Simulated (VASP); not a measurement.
# LaTl3 (P1) in VASP: further runs

LaTl3 is run at these levels: PBEsol; tasks: single point.

Program: VASP 6.6.1. These are calculated values, not measurements. Logs are shortened: lines on timing, memory, paths and dates and some standing lists are left out, and cuts for length are marked.

## (1) The cell of the first run

The typed cell holds 4 atoms: a = 4.799 Å, b = 4.799 Å, c = 4.799 Å, α = 90.00°, β = 90.00°, γ = 90.00°.

## (2) Single point, PBEsol

INCAR

```
ALGO     = Normal         # electronic algorithm
EDIFF    = 1E-6           # SCF threshold, eV
ENCUT    = 520            # plane-wave cutoff, eV
GGA      = PS             # functional
ISIF     = 2              # what is computed and relaxed
ISMEAR   = 1              # smearing method
LASPH    = T              # aspherical terms in the spheres
LCHARG   = F              # write CHGCAR
LREAL    = F              # projectors in reciprocal space
LWAVE    = F              # write WAVECAR
NBANDS   = 33             # bands
NELM     = 100            # most SCF steps
PREC     = Accurate       # precision mode
SIGMA    = 0.1            # smearing width, eV
```

KPOINTS

```
k-points
0
Gamma
  4 4 4
```

POSCAR

```
LaTl3
1.0
    4.7990000000      0.0000000000      0.0000000000
    0.0000000000      4.7990000000      0.0000000000
    0.0000000000      0.0000000000      4.7990000000
La Tl
1 3
Direct
    0.0013303459      0.0159178561     -0.0283992335
   -0.0202218102      0.4665025192      0.5351507400
    0.5252028614      0.0321564784      0.5115936518
    0.5142424415      0.4827380912      0.0279527928
```

Potentials or basis: VASP PAW PBE potentials, release 64 (La, Tl_d).

On the command line:

```sh
> cat potpaw_PBE.64/La/POTCAR potpaw_PBE.64/Tl_d/POTCAR > POTCAR
> mpirun -np 1 vasp_std > vasp.out
```

OUTCAR:

```text
EDIFF = 1E-6
   ENCUT = 520
   GGA = PS
   ISIF = 2
   ISMEAR = 1
   LASPH = T
   LREAL = F
   NELM = 100
   PREC = Accurate

 ion  position               nearest neighbor table
   1  0.001  0.016  0.972-   2 3.01   3 3.18   4 3.25   4 3.34   3 3.35   2 3.37   3 3.46   2 3.46
                             4 3.48   4 3.56   3 3.61   2 3.78
   2  0.980  0.467  0.535-   1 3.01   3 3.02   4 3.25   4 3.30   3 3.35   1 3.37   1 3.46   3 3.48
                             4 3.49   4 3.54   3 3.77   1 3.78
   3  0.525  0.032  0.512-   2 3.02   4 3.17   1 3.18   4 3.29   1 3.35   2 3.35   1 3.46   2 3.48
                             4 3.51   1 3.61   4 3.62   2 3.77
   4  0.514  0.483  0.028-   3 3.17   1 3.25   2 3.25   3 3.29   2 3.30   1 3.34   1 3.48   2 3.49
                             3 3.51   2 3.54   1 3.56   3 3.62

  LATTYP: Found a simple cubic cell.
 ALAT       =     4.7990000000

  Lattice vectors:

 A1 = (   4.7990000000,   0.0000000000,   0.0000000000)
 A2 = (   0.0000000000,   4.7990000000,   0.0000000000)
 A3 = (   0.0000000000,   0.0000000000,   4.7990000000)

Analysis of symmetry for initial positions (statically):
=====================================================================
 Subroutine PRICEL returns:
 Original cell was already a primitive cell.

 Routine SETGRP: Setting up the symmetry group for a
 simple cubic supercell.

 Subroutine GETGRP returns: Found  1 space group operations
 (whereof  1 operations were pure point group operations)
 out of a pool of 48 trial point group operations.

The static configuration has the point symmetry C_1 .

Analysis of symmetry for dynamics (positions and initial velocities):
=====================================================================
 Subroutine PRICEL returns:
 Original cell was already a primitive cell.

 Routine SETGRP: Setting up the symmetry group for a
 simple cubic supercell.

 Subroutine GETGRP returns: Found  1 space group operations
 (whereof  1 operations were pure point group operations)
 out of a pool of 48 trial point group operations.

The dynamic configuration has the point symmetry C_1 .

 Subroutine INISYM returns: Found  1 space group operations
 (whereof  1 operations are pure point group operations),
 and found     1 'primitive' translations

----------------------------------------------------------------------------------------

                                     Primitive cell

  volume of cell :     110.5229

  direct lattice vectors                    reciprocal lattice vectors
     4.799000000  0.000000000  0.000000000     0.208376745  0.000000000  0.000000000
     0.000000000  4.799000000  0.000000000     0.000000000  0.208376745  0.000000000
     0.000000000  0.000000000  4.799000000     0.000000000  0.000000000  0.208376745

  length of vectors
     4.799000000  4.799000000  4.799000000     0.208376745  0.208376745  0.208376745

  position of ions in fractional coordinates (direct lattice)
     0.001330346  0.015917856  0.971600767
     0.979778190  0.466502519  0.535150740
     0.525202861  0.032156478  0.511593652
     0.514242442  0.482738091  0.027952793

  ion indices of the primitive-cell ions
   primitive index   ion index
                 1           1
                 2           2
                 3           3
                 4           4

----------------------------------------------------------------------------------------

 KPOINTS: k-points

Automatic generation of k-mesh.
 Grid dimensions read from file:
 generate k-points for:    4    4    4

 Generating k-lattice:

  Cartesian coordinates                     Fractional coordinates (reciprocal lattice)
     0.052094186  0.000000000  0.000000000     0.250000000  0.000000000  0.000000000
     0.000000000  0.052094186  0.000000000     0.000000000  0.250000000  0.000000000
     0.000000000  0.000000000  0.052094186     0.000000000  0.000000000  0.250000000

  Length of vectors
     0.052094186  0.052094186  0.052094186

  Shift w.r.t. Gamma in fractional coordinates (k-lattice)
     0.000000000  0.000000000  0.000000000

 Subroutine IBZKPT returns following result:
 ===========================================

 Found     36 irreducible k-points:

 Following reciprocal coordinates:
            Coordinates               Weight
  0.000000  0.000000  0.000000      1.000000
  0.250000  0.000000  0.000000      2.000000
  0.000000  0.250000  0.000000      2.000000
  0.000000  0.000000  0.250000      2.000000
  0.500000  0.000000  0.000000      1.000000
  0.000000  0.500000  0.000000      1.000000
[... 16 lines left out ...]
  0.250000  0.250000  0.250000      2.000000
 -0.250000  0.250000  0.250000      2.000000
 [... further k-points ...]
   k-points           NKPTS =     36   k-points in BZ     NKDIM =     36   number of bands    NBANDS=     33
   number of dos      NEDOS =    301   number of ions     NIONS =      4
   total plane-waves  NPLWV =  46656
   dimension x,y,z NGX =    36 NGY =   36 NGZ =   36
   dimension x,y,z NGXF=    72 NGYF=   72 NGZF=   72
   ions per type =               1   3
   NGX,Y,Z   is equivalent  to a cutoff of  12.47, 12.47, 12.47 a.u.
   NGXF,Y,Z  is equivalent  to a cutoff of  24.94, 24.94, 24.94 a.u.
 SYSTEM =  unknown system
   PREC   = accura    normal or accurate (medium, high low for compatibility)
   ISTART =      0    job   : 0-new  1-cont  2-samecut
   ICHARG =      2    charge: 1-file 2-atom 10-const
   ISPIN  =      1    spin polarized calculation?
   LNONCOLLINEAR =      F non collinear calculations
   LSORBIT =      F    spin-orbit coupling
   LASPH  =      T    aspherical Exc in radial PAW
   ENCUT  =  520.0 eV  38.22 Ry    6.18 a.u.   8.92  8.92  8.92*2*pi/ulx,y,z
   NELM   =    100;   NELMIN=  2; NELMDL= -5     # of ELM steps
   EDIFF  = 0.1E-05   stopping-criterion for ELM
   LREAL  =      F    real-space projection
   EDIFFG = 0.1E-04   stopping-criterion for IOM
   NSW    =      0    number of steps for IOM
   IBRION =     -1    ionic relax: 0-MD 1-quasi-New 2-CG
   NFREE  =      0    steps in history (QN), initial steepest desc. (CG)
   ISIF   =      2    stress and relaxation
   ISYM   =      2    0-nonsym 1-usesym 2-fastsym
   POTIM  = 0.5000    time-step for ionic-motion
   TEBEG  =    0.0;   TEEND  =   0.0 temperature during run
   PSTRESS=    0.0 pullay stress
   NELECT =      50.0000    total number of electrons
   NUPDOWN=      -1.0000    fix difference up-down
   EMIN   =  10.00;   EMAX   =-10.00  energy-range for DOS
   EFERMI =   0.00;   METHOD = LEGACY
   ISMEAR =     1;   SIGMA  =   0.10  broadening in eV -4-tet -1-fermi 0-gaus
   EFERMI_NEDOS =   21; number of points for ismear=-14 and -15
   IALGO  =     38    algorithm
   IMIX   =      4    mixing-type and parameters
     AMIX     =   0.40;   BMIX     =  1.00
     AMIX_MAG =   1.60;   BMIX_MAG =  1.00
  volume/ion in A,a.u.               =      27.63       186.46
  Fermi-wavevector in a.u.,A,eV,Ry     =   1.256746  2.374905 21.489175  1.579410
  Thomas-Fermi vector in A             =   2.390439
   LORBIT       =      0    0 simple, 1 ext, 2 COOP (PROOUT), +10 PAW based schemes
   GGA     = PS    functional components
   LHFCALC =     F    Hartree Fock is set to
   AEXX    =    0.0000 exact exchange contribution
   IVDW    =     0    specifies the selected vdW correction
   LEPSILON=     F    determine dielectric tensor
   LRPA    =     F    only Hartree local field effects (RPA)
 non-spin polarized calculation
 Methfessel and Paxton  Order N= 1 SIGMA  =   0.10
  energy-cutoff  :      520.00
  volume of cell :      110.52
 maximum number of plane-waves:      3016
   NGX = 17   NGY = 17   NGZ = 17

 number of electron      50.0000001 magnetization

 Free energy of the ion-electron system (eV)
  ---------------------------------------------------
  ext. energy  EPLUGINS =         0.00000000
  ---------------------------------------------------
  free energy    TOTEN  =       -14.48768029 eV

  energy without entropy =      -14.48540634  energy(sigma->0) =      -14.48692231

 E-fermi :   7.8836     XC(G=0): -10.6499

 val. band max:        7.8690016664   @ k =   0.5000   0.0000   0.2500
 cond. band min:       7.9032695611   @ k =   0.2500   0.0000   0.5000
 fundamental gap:      0.0342678947
 Fermi energy:         7.8835963930

 k-point     1 :       0.0000    0.0000    0.0000
  band No.  band energies     occupation
      1     -24.9794      2.00000
      2      -8.8336      2.00000
      3      -8.7417      2.00000
      4      -8.7289      2.00000
      5      -4.1272      2.00000
      6      -4.0755      2.00000
[... 25 lines left out ...]
     32      10.0378      0.00000
     33      10.1782      0.00000

 k-point     2 :       0.2500    0.0000    0.0000
  band No.  band energies     occupation
      1     -24.9772      2.00000
      2      -8.8591      2.00000
      3      -8.8155      2.00000
      4      -8.7402      2.00000
      5      -4.0630      2.00000
      6      -4.0216      2.00000
[... 25 lines left out ...]
     32       9.9930      0.00000
     33      10.1064      0.00000

 k-point     3 :       0.0000    0.2500    0.0000
  band No.  band energies     occupation
      1     -24.9772      2.00000
      2      -8.8924      2.00000
      3      -8.7696      2.00000
      4      -8.7484      2.00000
      5      -4.0470      2.00000
      6      -4.0361      2.00000
[... 25 lines left out ...]
     32       9.9938      0.00000
     33      10.1241      0.00000

 k-point     4 :       0.0000    0.0000    0.2500
  band No.  band energies     occupation
      1     -24.9772      2.00000
      2      -8.8956      2.00000
      3      -8.7660      2.00000
      4      -8.7534      2.00000
      5      -4.0990      2.00000
      6      -3.9824      2.00000
[... 673 lines left out ...]
     32       9.8619     -0.00000
     33       9.8814     -0.00000

 k-point    23 :       0.2500    0.2500    0.2500
  band No.  band energies     occupation
      1     -24.9735      2.00000
      2      -8.8919      2.00000
      3      -8.8389      2.00000
      4      -8.7902      2.00000
      5      -3.9880      2.00000
      6      -3.9328      2.00000
[... 25 lines left out ...]
     32       9.8433     -0.00000
     33      10.0280      0.00000

 k-point    24 :      -0.2500    0.2500    0.2500
  band No.  band energies     occupation
      1     -24.9735      2.00000
      2      -8.8895      2.00000
      3      -8.8349      2.00000
      4      -8.7956      2.00000
      5      -4.0453      2.00000
      6      -3.9789      2.00000
[... 25 lines left out ...]
     32       9.8388     -0.00000
     33      10.0181      0.00000

 [... further k-points ...]
[... 5 lines left out ...]
  --------------------------------------------------------------------------------------
  -------------------------------------------------------------------------------------
  Total        1.2490300      1.6080677      1.5781728      0.3423904     -1.0907723      0.3480053
  in kB       18.1063627     23.3110941     22.8777279      4.9634075    -15.8122046      5.0448031
  external PRESSURE =      21.4317282 kB  Pullay stress =       0.0000000 kB

 VOLUME and BASIS-vectors are now :
 -----------------------------------------------------------------------------
  energy-cutoff  :      520.00
  volume of cell :      110.52
      direct lattice vectors                 reciprocal lattice vectors
     4.799000000  0.000000000  0.000000000     0.208376745  0.000000000  0.000000000
     0.000000000  4.799000000  0.000000000     0.000000000  0.208376745  0.000000000
     0.000000000  0.000000000  4.799000000     0.000000000  0.000000000  0.208376745

 POSITION                                       TOTAL-FORCE (eV/Angst)
 -----------------------------------------------------------------------------------
      0.00638      0.07639      4.66271         0.540279     -1.210994      1.380220
      4.70196      2.23875      2.56819         0.544293      1.240018     -0.953867
      2.52045      0.15432      2.45514        -0.687348     -0.717705     -0.445240
      2.46785      2.31666      0.13415        -0.397225      0.688682      0.018887
 -----------------------------------------------------------------------------------
    total drift:                               -0.000229      0.000034     -0.000068

  FREE ENERGIE OF THE ION-ELECTRON SYSTEM (eV)
  ---------------------------------------------------
  free  energy   TOTEN  =       -14.4876802932 eV

  energy  without entropy=      -14.4854063356  energy(sigma->0) =      -14.48692231
```

Wall time 69 s (1 thread of Oxide Virtual Turin-like, shared host); peak memory 0.25 GiB.

Results:

| Property | Result |
| --- | --- |
| Free energy | -14.4877 eV |
| Pressure | 2.1 GPa |
| Largest force | 1.914 eV/Å |
| Band gap on the k mesh | zero (bands 25 and 26 overlap by 1.31 eV) |

Forces in eV/Å, atoms in the order of the input:
```
La   0.540 -1.211  1.380
Tl   0.544  1.240 -0.954
Tl  -0.687 -0.718 -0.445
Tl  -0.397  0.689  0.019
```

Caveat: the PAW data sets were made with another functional, which shifts forces and pressure a little; spin-orbit coupling is left out, which moves the levels of the heavy elements.

## (3) Single point, PBEsol

INCAR

```
PREC = Accurate
ENCUT = 520
EDIFF = 1E-7
ISMEAR = 1
SIGMA = 0.1
LREAL = False
LASPH = True
NELM = 60
ALGO = Normal
ISIF = 2
LWAVE = False
LCHARG = True
GGA = PS
LELF = True
LVHAR = True
NBANDS = 33
```

KPOINTS

```
regular mesh
0
Gamma
  4 4 4
```

POSCAR

```
LaTl3
1.0
    4.7990000000      0.0000000000      0.0000000000
    0.0000000000      4.7990000000      0.0000000000
    0.0000000000      0.0000000000      4.7990000000
La Tl
1 3
Direct
    0.0024567260      0.0133895633     -0.0255217792
   -0.0190953454      0.4690838113      0.5331596509
    0.5237732274      0.0306631379      0.5106669947
    0.5134192303      0.4841784319      0.0279930856
```

Potentials or basis: VASP PAW PBE potentials, release 64 (La, Tl_d).

On the command line:

```sh
> cat potpaw_PBE.64/La/POTCAR potpaw_PBE.64/Tl_d/POTCAR > POTCAR
> mpirun -np 1 vasp_std > vasp.out
```

Run time: 91 s. Hardware: 1 thread of Oxide Virtual Turin-like, shared host; peak memory 0.26 GiB.

The run converged. Its results:

```yaml
Free_energy: -14.5651 eV
Pressure: 1.8 GPa
Largest_force: 1.678 eV/Å
Band_gap_on_the_k_mesh: zero (bands 25 and 26 overlap by 1.33 eV)
```

Forces on the atoms (eV/Å):
```
La   0.467 -1.050  1.223
Tl   0.498  1.088 -0.835
Tl  -0.610 -0.661 -0.381
Tl  -0.354  0.623 -0.006
```

Stress tensor (GPa, compression positive):
```
 1.51  0.45  0.43
 0.45  1.94 -1.33
 0.43 -1.33  1.89
```

Levels at points of the mesh, in eV from the Fermi level:
```csv
k point,band 22,band 23,band 24,band 25,band 26,band 27,band 28,band 29
"(0.00, 0.00, 0.00)",-4.19,-1.17,-1.08,-0.96,1.33,1.36,1.43,1.88
"(0.50, 0.00, 0.00)",-3.70,-1.30,-1.28,-1.01,0.99,1.30,1.65,1.69
"(0.00, 0.50, 0.00)",-3.79,-1.32,-1.24,-0.83,1.08,1.21,1.60,1.75
"(0.00, 0.00, 0.50)",-3.70,-1.34,-1.23,-0.89,1.18,1.29,1.47,1.78
"(0.50, 0.50, 0.00)",-5.89,-2.91,-0.48,-0.32,0.88,1.40,1.43,1.61
"(0.00, 0.50, 0.50)",-5.82,-3.01,-0.44,-0.34,0.73,1.40,1.50,1.62
"(0.50, 0.00, 0.50)",-5.88,-3.01,-0.33,-0.30,0.73,1.37,1.43,1.68
"(0.50, 0.50, 0.50)",-5.87,-3.09,-1.37,-1.35,-1.25,1.81,1.83,1.85
```

Caveat: the PAW data sets were made with another functional, which shifts forces and pressure a little; spin-orbit coupling is left out, which moves the levels of the heavy elements.

## (4) Single point, PBEsol

INCAR

```
PREC     = Accurate       # precision mode
ENCUT    = 520            # plane-wave cutoff, eV
EDIFF    = 1E-7           # SCF threshold, eV
ISMEAR   = 1              # smearing method
SIGMA    = 0.1            # smearing width, eV
LREAL    = F              # projectors in reciprocal space
LASPH    = T              # aspherical terms in the spheres
NELM     = 80             # most SCF steps
ALGO     = Normal         # electronic algorithm
ISIF     = 2              # what is computed and relaxed
LWAVE    = F              # write WAVECAR
LCHARG   = F              # write CHGCAR
GGA      = PS             # functional
NBANDS   = 33             # bands
```

KPOINTS

```
Automatic mesh
0
Gamma
  4 4 4
```

POSCAR

```
LaTl3
1.0
    4.7990000000      0.0000000000      0.0000000000
    0.0000000000      4.7990000000      0.0000000000
    0.0000000000      0.0000000000      4.7990000000
La Tl
1 3
Direct
    0.0045539409      0.0086724813     -0.0200936690
   -0.0169348083      0.4739284063      0.5294257294
    0.5210737287      0.0277872577      0.5089489345
    0.5118609763      0.4869267980      0.0280169588
```

On the command line:

```sh
> cat potpaw_PBE.64/La/POTCAR potpaw_PBE.64/Tl_d/POTCAR > POTCAR
> mpirun -np 1 vasp_std > vasp.out
```

Wall time 3.6 min (1 thread of Oxide Virtual Turin-like, shared host); peak memory 0.26 GiB.

It converged, with:

```
Free energy            : -14.6860 eV
Pressure               : 1.2 GPa
Largest force          : 1.276 eV/Å
Band gap on the k mesh : zero (bands 25 and 26 overlap by 1.36 eV)
```

Forces in eV/Å, atoms in the order of the input:
```
La   0.338 -0.774  0.956
Tl   0.417  0.833 -0.639
Tl  -0.478 -0.560 -0.267
Tl  -0.277  0.501 -0.050
```

Stress tensor (GPa, compression positive):
```
 1.03  0.36  0.31
 0.36  1.33 -0.93
 0.31 -0.93  1.26
```

Levels at points of the mesh, in eV from the Fermi level:
```tsv
k point	band 21	band 22	band 23	band 24	band 25	band 26	band 27	band 28	band 29	band 30
(0.00, 0.00, 0.00)	-4.20	-4.20	-1.16	-1.09	-1.00	1.33	1.35	1.39	1.85	2.08
(0.50, 0.00, 0.00)	-7.14	-3.70	-1.32	-1.30	-1.00	1.03	1.24	1.63	1.66	1.85
(0.00, 0.50, 0.00)	-7.01	-3.77	-1.34	-1.27	-0.88	1.09	1.19	1.58	1.70	1.84
(0.00, 0.00, 0.50)	-7.28	-3.69	-1.35	-1.28	-0.91	1.17	1.25	1.47	1.74	1.86
(0.50, 0.50, 0.00)	-6.00	-5.93	-2.97	-0.47	-0.35	0.89	1.38	1.41	1.54	1.85
(0.00, 0.50, 0.50)	-6.06	-5.87	-3.04	-0.44	-0.36	0.77	1.38	1.45	1.55	1.84
(0.50, 0.00, 0.50)	-6.07	-5.91	-3.05	-0.36	-0.34	0.76	1.36	1.40	1.61	1.84
(0.50, 0.50, 0.50)	-5.99	-5.90	-3.13	-1.39	-1.38	-1.30	1.79	1.80	1.81	1.86
```

Caveat: the PAW data sets were made with another functional, which shifts forces and pressure a little; spin-orbit coupling is left out, which moves the levels of the heavy elements.

(Continued in part 2 of 2.)

The gap in the log of VASP goes by the Fermi energy; the results here count the filled bands.